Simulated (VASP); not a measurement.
**ZrTiN2 under changes of volume**

One of the cells (11.200 Å³/atom); the others are scaled copies at fixed shape and fractional positions:

```xyz
4
Lattice="1.5843 0.9147 5.1520 -1.5843 0.9147 5.1520 0.0000 -1.8294 5.1520" Properties=species:S:1:pos:R:3 pbc="T T T"
Zr    0.0000    0.0000    7.7281
Ti    0.0000    0.0000    0.0000
N     0.0000    0.0000    3.9618
N     0.0000    0.0000   11.4943
```

The cell comes from a database or a generator and needn't be the stable form of this composition.

```yaml
Program: VASP 6.6.1
Functional: PBE
Potentials_or_basis: VASP PAW PBE potentials, release 64 (Zr_sv, Ti_sv, N)
Cutoff: 520 eV
k_mesh: 10 × 10 × 10
Occupations: fermi-dirac, width 0.05 eV
Spin: no spin polarisation
```

| volume (Å³/atom) | energy over the lowest point (meV/atom) | pressure (GPa) | largest force (eV/Å) |
| --- | --- | --- | --- |
| 10.321 | 24.25 | 15.1 | 0.063 |
| 10.541 | ? | ? | ? |
| 10.760 | 0.00 | 2.8 | 0.170 |
| 11.200 | 6.13 | -7.1 | 0.259 |
| 11.419 | 18.72 | -11.4 | 0.298 |
| 11.639 | 36.82 | -15.2 | 0.334 |

Problem. What does the run at 10.541 Å³/atom give?

Solution. Energy over the lowest point 7.91 meV/atom; pressure 8.6 GPa; largest force 0.119 eV/Å.

Worked out: A Birch-Murnaghan fit of order 3 (a polynomial in V^(-2/3)) to the other rows has its minimum at 10.88 Å³/atom with B0 = V·E''(V) = 258 GPa and B' = 4.3 at fixed shape and positions, which overstates the stiffness. It gives 7.88 meV/atom at 10.541 Å³/atom, against the run's 7.91, and -dE/dV = 8.7 GPa, against 8.6.

Energies are extrapolated to zero smearing.

Cost: 6 timed runs behind this (PBE equation of state; inputs of 4 atoms) took 4.7 to 6.1 min of wall time each (median 5 min), on one MPI rank of Intel Xeon Platinum 8488C (Sapphire Rapids). Launch command: `mpirun -np 1 vasp_std > vasp.out`. The hosts were shared, so the times are rough.
